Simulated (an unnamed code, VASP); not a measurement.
# FeNi (Tetrataenite) in two plane-wave programs, part 2 of 2

Aim: how closely do two programs agree when they are given the same cell, functional and k mesh? The cell is taken from a series of VASP runs on this material, whose earlier steps may have relaxed, scaled or displaced it; both programs get it as it stands.

VASP 6.6.1 and the unnamed code.

So far: The structure; VASP: relaxation of cell and atoms, PBEsol.

### Step 3. The unnamed code: relaxation of cell and atoms, PBEsol

Level of this step: the unnamed code beside VASP: Kohn-Sham DFT, plane waves, PBEsol (unnamed code).

The unnamed code runs on its default PAW (the set named soft_2) files.

The same cell, functional, mesh and smearing now go to the unnamed code, which takes its cutoff from its data sets.

input.yaml reads:

```yaml
crystal:
  lattice:
    - [2.4673595699, 0.0, 0.0]
    - [0.0, 2.4673595699, 0.0]
    - [0.0, 0.0, 3.5330452222]
  atoms:
    - { symbol: Ni, position: [0.5, 0.5, 0.5], spin: 1.0 }
    - { symbol: Fe, position: [0.0, 0.0, 0.0], spin: 3.0 }
hamiltonian:
  xc: pbesol
  pseudopotentials: { kind: paw }
magnetization:
  spin_polarized: true
kpoints:
  mp_grid: { grid: [18, 18, 12] }
scf:
  occupations: { method: methfessel_paxton, width: 0.15 }
relax:
  f_tol: 0.01
  max_steps: 60
  cell: { stress_tol: 0.05 }
output:
  forces: true
  stress: true
```

On the command line:

```console
$ dft run input.yaml --threads 4 --pin off --max-ram 9216MiB --backend cpu --events-out ev --progress --plain --runs-dir out
```

Numbers of over 12 decimals in the logs are rounded to 6 here.

What it wrote:

```text
Engine: dft, aarch64-unknown-linux-gnu
Pseudopotentials: kind: paw
Pseudopotential: Ni, paw, valence charge 18, recommended cutoff 420 eV (normal), Ni.paw
Pseudopotential: Fe, paw, valence charge 16, recommended cutoff 420 eV (normal), Fe.paw
Functional definition: PBEsol
  exchange = pbesol_x
  correlation = pbesol_c
Crystal: 2 atoms, lattice volume = 21.509 Å³
Basis set: ecut = 420 eV, 395 PW (Γ), exchange–correlation on 36×36×48 points (8 copies of the dense FFT grid, shifted against one another)
Bands: 23, of which v1, the nominal top of the filled ones, is band 17 counted from 1 (16 counted from 0)
Symmetry: 16 space group operations
Space group: P4/mmm (ITA 123), of the structure as read, at distance tolerance 2.8e-5 Å
Magnetic group: BNS 123.339 (UNI 999), of the structure as read, at distance tolerance 2.8e-5 Å
k-points: 385 of 3888
Non-local potential: Ni, projectors of the file, l = 0: 3, l = 1: 2, l = 2: 3, l = 3: 1
Non-local potential: Fe, projectors of the file, l = 0: 3, l = 1: 2, l = 2: 3, l = 3: 1
PAW form: soft (Blöchl's): semilocal exchange-correlation on the pseudo side does not see the compensation charge
PAW frozen core: Ni, regenerated for the run's functional, and the local potential with it (the file was generated under x = pbe(κ = 0.804, μ = 0.219515), c = pbe(β = 0.066725))
PAW frozen core: Fe, regenerated for the run's functional, and the local potential with it (the file was generated under x = pbe(κ = 0.804, μ = 0.219515), c = pbe(β = 0.066725))
PAW one-centre angular grid: Ni, 590 points (default); XC on 64 Gauss nodes
PAW one-centre angular grid: Fe, 590 points (default); XC on 64 Gauss nodes
Initial density: superposition of atomic densities (chi_scale 0.1, normalization cell)
Starting moments: Σ|m| = 4 μB on 2 of 2 sites
Initial wavefunctions: pseudopotential atomic-orbital guess
Functional: x = pbesol(κ = 0.804, μ = 0.123457), c = pbesol(β = 0.046)
SCF iter   1: F=—  HF=-10253.324161 eV  |F-HF|=—  |Δ(HF+E_count)|=         —  Δρ=7.80e-2 (↑6.53e-2 ↓7.80e-2)  dr2=2.55e0  dr2_m=8.01e-2  M=3.456 μB ∫|m|=3.597 μB  β_m=0.30  ethr=3.10e-3  ⟨swp⟩=4.6  Hψ=63486  notcnv=0
Mixer restart at iter 1: flushing history
preconditioner: auto → none  [metal: Δε(μ)=0.007 eV  Ē_g=9.330 eV  σ=0.150 eV  W_gap=0.03  n_scr=6 (ndim 8)  ℏωp=34.0 eV  f_vac=0.000  D(μ)=1.61/eV (n_scr^D=20)  sad-step TF]
SCF iter   2: F=—  HF=-10252.515870 eV  |F-HF|=—  |Δ(HF+E_count)|=   8.08e-1  Δρ=3.20e-2 (↑1.94e-2 ↓3.20e-2)  dr2=3.04e-1  dr2_m=4.01e-2  M=3.442 μB ∫|m|=3.608 μB  β_m=0.33  ethr=3.10e-3  ⟨swp⟩=2.5  Hψ=33011  notcnv=0  defer=922
SCF iter   3: F=—  HF=-10253.069903 eV  |F-HF|=—  |Δ(HF+E_count)|=   5.54e-1  Δρ=1.98e-2 (↑1.98e-2 ↓1.53e-2)  dr2=1.36e-1  dr2_m=2.29e-2  M=3.401 μB ∫|m|=3.596 μB  β_m=0.31  ethr=8.93e-4  ⟨swp⟩=2.3  Hψ=29000  notcnv=0  defer=922
SCF iter   4: F=—  HF=-10253.312722 eV  |F-HF|=—  |Δ(HF+E_count)|=         —  Δρ=2.61e-2 (↑1.08e-2 ↓2.61e-2)  dr2=8.10e-2  dr2_m=4.46e-2  M=3.241 μB ∫|m|=3.431 μB  β_m=0.31  ethr=3.99e-4  ⟨swp⟩=2.2  Hψ=30601  notcnv=0  defer=889
Mixer restart at iter 4: flushing history
SCF iter   5: F=—  HF=-10253.586198 eV  |F-HF|=—  |Δ(HF+E_count)|=   2.73e-1  Δρ=1.18e-2 (↑1.09e-2 ↓1.18e-2)  dr2=3.46e-2  dr2_m=1.61e-2  M=3.235 μB ∫|m|=3.438 μB  β_m=0.32  ethr=2.38e-4  ⟨swp⟩=2.0  Hψ=28931  notcnv=0  defer=886
SCF iter   6: F=—  HF=-10253.716890 eV  |F-HF|=—  |Δ(HF+E_count)|=   1.31e-1  Δρ=1.91e-2 (↑7.05e-3 ↓1.91e-2)  dr2=6.49e-2  dr2_m=1.83e-2  M=3.203 μB ∫|m|=3.413 μB  β_m=0.09  ethr=1.02e-4  ⟨swp⟩=2.6  Hψ=33899  notcnv=0  defer=848
SCF iter   7: F=—  HF=-10253.784039 eV  |F-HF|=—  |Δ(HF+E_count)|=   6.71e-2  Δρ=9.93e-3 (↑4.66e-3 ↓9.93e-3)  dr2=6.22e-3  dr2_m=9.24e-3  M=3.202 μB ∫|m|=3.417 μB  β_m=0.26  ethr=1.02e-4  ⟨swp⟩=2.1  Hψ=27561  notcnv=0  defer=838
SCF iter   8: F=—  HF=-10253.911632 eV  |F-HF|=—  |Δ(HF+E_count)|=   1.28e-1  Δρ=3.93e-3 (↑2.39e-3 ↓3.93e-3)  dr2=1.78e-3  dr2_m=1.49e-3  M=3.179 μB ∫|m|=3.407 μB  β_m=0.30  ethr=1.83e-5  ⟨swp⟩=2.2  Hψ=31163  notcnv=0  defer=843
SCF iter   9: F=—  HF=-10253.939906 eV  |F-HF|=—  |Δ(HF+E_count)|=   2.83e-2  Δρ=6.09e-4 (↑4.42e-4 ↓6.09e-4)  dr2=9.51e-5  dr2_m=1.59e-5  M=3.155 μB ∫|m|=3.394 μB  β_m=0.29  ethr=5.24e-6  ⟨swp⟩=2.0  Hψ=36010  notcnv=0  defer=839
SCF iter  10: F=—  HF=-10253.940133 eV  |F-HF|=—  |Δ(HF+E_count)|=   2.27e-4  Δρ=2.65e-4 (↑2.12e-4 ↓2.65e-4)  dr2=3.49e-6  dr2_m=8.45e-6  M=3.156 μB ∫|m|=3.394 μB  β_m=0.65  ethr=2.80e-7  ⟨swp⟩=2.0  Hψ=25960  notcnv=0  defer=835
SCF iter  11: F=—  HF=-10253.933363 eV  |F-HF|=—  |Δ(HF+E_count)|=         —  Δρ=3.22e-4 (↑7.52e-5 ↓3.22e-4)  dr2=2.08e-5  dr2_m=4.14e-6  M=3.157 μB ∫|m|=3.395 μB  β_m=0.65  ethr=1.03e-8  ⟨swp⟩=2.0  Hψ=29878  notcnv=0  defer=835
Mixer restart at iter 11: flushing history
iteration 11: the input's own smearing fills from here on; a Gaussian of 0.15 eV has filled iterations ahead of it
SCF iter  12: F=—  HF=-10253.933417 eV  |F-HF|=—  |Δ(HF+E_count)|=   5.37e-5  S|Δr|=    0.00e0  Δρ=1.41e-3 (↑6.92e-4 ↓1.41e-3)  dr2=8.22e-4  dr2_m=2.63e-5  M=3.156 μB ∫|m|=3.395 μB  β_m=0.38  ethr=1.03e-8  ⟨swp⟩=2.4  Hψ=31360  notcnv=0  defer=835  recentre
SCF iter  13: F=—  HF=-10253.933367 eV  |F-HF|=—  |Δ(HF+E_count)|=   5.05e-5  S|Δr|=    0.00e0  Δρ=4.76e-4 (↑2.02e-4 ↓4.76e-4)  dr2=8.24e-5  dr2_m=6.40e-6  M=3.157 μB ∫|m|=3.396 μB  β_m=0.27  ethr=1.03e-8  ⟨swp⟩=2.4  Hψ=31366  notcnv=0  defer=835
SCF iter  14: F=—  HF=-10253.933361 eV  |F-HF|=—  |Δ(HF+E_count)|=   5.14e-6  S|Δr|=    0.00e0  Δρ=9.63e-5 (↑3.36e-5 ↓9.63e-5)  dr2=7.26e-7  dr2_m=7.37e-7  M=3.157 μB ∫|m|=3.396 μB  β_m=0.34  ethr=1.03e-8  ⟨swp⟩=2.1  Hψ=23988  notcnv=0  defer=835
SCF iter  15: F=—  HF=-10253.933362 eV  |F-HF|=—  |Δ(HF+E_count)|=   1.24e-7  S|Δr|=    0.00e0  Δρ=2.06e-5 (↑1.66e-5 ↓2.06e-5)  dr2=4.40e-8  dr2_m=5.20e-8  M=3.157 μB ∫|m|=3.396 μB  β_m=0.49  ethr=2.94e-10  ⟨swp⟩=3.0  Hψ=65414  notcnv=0
SCF iter  16: F=-10253.933362 eV  HF=-10253.933362 eV  |F-HF|=2.13e-9  |Δ(HF+E_count)|=   6.57e-9  S|Δr|=    0.00e0  Δρ=5.82e-6 (↑5.82e-6 ↓4.25e-6)  dr2=4.88e-9  dr2_m=3.05e-9  M=3.157 μB ∫|m|=3.396 μB  ethr=1.29e-10  ⟨swp⟩=3.6  Hψ=48773  notcnv=0
SCF 1 converged in 16 iterations: F = -10253.933362 eV  dr2 = 4.88e-9
  greatest PAW one-centre occupation: 1.002 electrons in one spin orbital (limit 2), on the Fe atom at site 1 (counted from 0), in its partial waves of l = 1
relax step   1: F+E_penalty+E_count = -10253.93336158 eV  Δ(F+E_penalty+E_count) = +0.000e0 eV  max|allowed force component| = 2.869e-29 eV/Å  Δτ_max = 0.0000 Å  P = +0.115 GPa  Ω = 21.509 Å³  (16 SCF iters, dr2 threshold 1.00e-7 eV, accepted)
[...]
relax step   2: F+E_penalty+E_count = -10253.93336187 eV  Δ(F+E_penalty+E_count) = -2.877e-7 eV  max|allowed force component| = 4.871e-29 eV/Å  Δτ_max = 0.0000 Å  P = +0.055 GPa  Ω = 21.515 Å³  energy of the carried Pulay correction = -3.157e-6 eV  (5 SCF iters, dr2 threshold 5.21e-8 eV, accepted)
[...]
relax step   3: F+E_penalty+E_count = -10253.93336005 eV  Δ(F+E_penalty+E_count) = +1.815e-6 eV  max|allowed force component| = 3.353e-30 eV/Å  Δτ_max = 0.0000 Å  P = +0.000 GPa  Ω = 21.520 Å³  energy of the carried Pulay correction = -6.047e-6 eV  (5 SCF iters, dr2 threshold 1.25e-8 eV, accepted)
[...]
relax step   4: F+E_penalty+E_count = -10253.93336421 eV  Δ(F+E_penalty+E_count) = -4.156e-6 eV  max|allowed force component| = 9.171e-30 eV/Å  Δτ_max = 0.0000 Å  P = +0.001 GPa  Ω = 21.520 Å³  stress off target by 2.78e-3 GPa  SCF on the basis re-selected at this cell (its energy is not comparable with the rows above)  (8 SCF iters)
basis re-selected at this cell: Δ(F+E_penalty+E_count) = -4.156e-6 eV, ΔP = +0.001 GPa vs the last step (what re-selecting the basis moved, of the pressure what is left beyond the Pulay correction that the steps carried, after the strain that the cell walked since its last selection, with what the two solves' SCF thresholds leave and, on support functions, any second-order correction that the steps lacked; it is no m [...]
SCF converged after 8 iterations
Stability not checked: this state was not tested for a lower state beside it, because cold or Methfessel-Paxton smearing, or corrected tetrahedra, fill the levels in a way that the test cannot read (fill_not_monotonic; see scf.lower_state_search)
Magnetization: 3.1577 μB (18.5788 up, 15.4212 down)
Absolute magnetization: 3.3975 μB (∫|ρ↑−ρ↓|, with the PAW one-centre terms)
Spin contamination: 0.0667 ħ² per cell (⟨S²⟩ above its minimum at these occupations)
Per-site moments (μB) at R_I (Å): [(0.683270, 1.017895), (2.537637, 1.017895)]
Free energy (F): -10253.933364 eV
Harris-Foulkes:  -10253.933364 eV  (|F-HF|=1.82e-12)
Internal energy: -10253.934073 eV  (E = F + TS)
E sigma→0 (E₀):  -10253.933542 eV
Entropy (-TS):   0.000709 eV (0.355 meV/atom)
Fermi energy:    19.069909 eV
--- Per-component energies (eV) ---
  E_band       = -474.649023
  E_kinetic    = 634.016432
  E_local      = -5434.394436  (includes V_loc(G=0)·N_el)
  E_nonlocal   = 855.437608
  E_hartree    = 2275.317833
  E_xc         = -202.313627
  E_vxc        = -261.710666  (∫ρ·V_xc dr)
  E_paw        = -2928.807227  (= ΣΔE_a)
  E_vpaw       = -818.634779  (= ΣTr[D̂ρ^β])
  E_aug_tail   = 0.001293  (compensation charges beyond the density's cutoff)
  E_ewald      = -5453.568441
  E_core_change = 0.376491  (= ΣΔE_core)
  E_smearing   = 0.000709  (= −TS)
  E_closure    = 0.000000  (closes the sum)
  Σ components = -10253.933364   (vs F -10253.933364, Δ=0.00e0)
--- Forces (eV/Å), atoms counted from 1 ---
  atom   1  Ni     0.00000000     0.00000000     0.00000000
  atom   2  Fe     0.00000000    -0.00000000     0.00000000
  max |Σ_I F_I| component: 1.95e-29 eV/Å
--- Stress (GPa, compression-positive) ---
        0.000273       0.000000       0.000000
        0.000000       0.000273       0.000000
        0.000000       0.000000       0.002777
  P = ⅓ Tr σ = 0.0011 GPa (0.011 kbar)
--- Relaxed structure (3 steps of the walk, 3 accepted, 1 SCFs on fresh bases) ---
  F+E_penalty+E_count = -10253.93336421 eV   max|allowed force component| = 9.171e-30 eV/Å   (the final SCF, on the basis selected at the relaxed cell)
  cell:  # Å, volume = 21.5201 Å³
    - [2.467624, 0, 0.0]
    - [0, 2.467624, 0.0]
    - [0.0, 0.0, 3.534155]
  atoms:
    - { symbol: Ni, position: [0.5, 0.5, 0.5] }
    - { symbol: Fe, position: [0.0, 0, 0.0] }
```

Elapsed: 28 s, on 4 threads of Arm Neoverse V1, shared host; peak memory 0.59 GiB.

### Step 4. Differences

Known differences besides the potentials themselves: both relaxations stop at a tolerance, which leaves soft axes loose, and VASP keeps its plane-wave basis; the data sets hold 34 valence electrons in the unnamed code (default PAW (the set named soft_2) files) and 18 in VASP; the cutoff is 420 eV in the unnamed code and 450 eV in VASP; the unnamed code makes its cores anew for this functional, VASP keeps those of its PBE data sets; the unnamed code adds a Pulay correction to the stress that steers its cell, VASP none; site moments are counted in spheres of each program's own size. Total energies have different zeros and are not compared.

The two programs side by side:

| quantity | unnamed code | VASP | difference |
| --- | --- | --- | --- |
| volume (Å³) | 21.52 | 21.52 | +0.01 % |
| edge a after relaxation, in the typed setting (Å) | 2.468 | 2.467 | +0.00 % |
| edge c after relaxation, in the typed setting (Å) | 3.534 | 3.534 | +0.00 % |
| total moment (μB) | 3.16 | 3.16 | 0.00 |
| moment on Fe2 (μB) | 2.54 | 2.53 | +0.01 |
| moment on Ni1 (μB) | 0.68 | 0.61 | +0.07 |

The walks stopped with 0.00 GPa left in the unnamed code and -0.06 GPa in VASP; each walk ends within a tolerance, so the volume difference is uncertain by about these residues over the bulk modulus, most in soft cells.

### Step 5. Outcome

- difference in volume (relaxation of cell and atoms, PBEsol): 0.0088 %

What this shows: The difference in volume is 0.0088 % (relaxation of cell and atoms, PBEsol), within the 1.2 % picked in this series as the mark of a large difference, as far as the stopping tolerances let one tell. How closely two codes agree says nothing of how well the functional describes the real material.

[Lines on the potential files, build, host, timing and source positions are cut from VASP's logs without a mark.]

[Logs are printed without paths, hosts, clocks, repeated set-up lines and the standing remarks that a program may print on its own settings, such as how far it seeks lower states.]

[Hosts, paths, dates, database ids (printed as entryN), source tags and the programs' standing remarks are cut or masked in the printed files.]
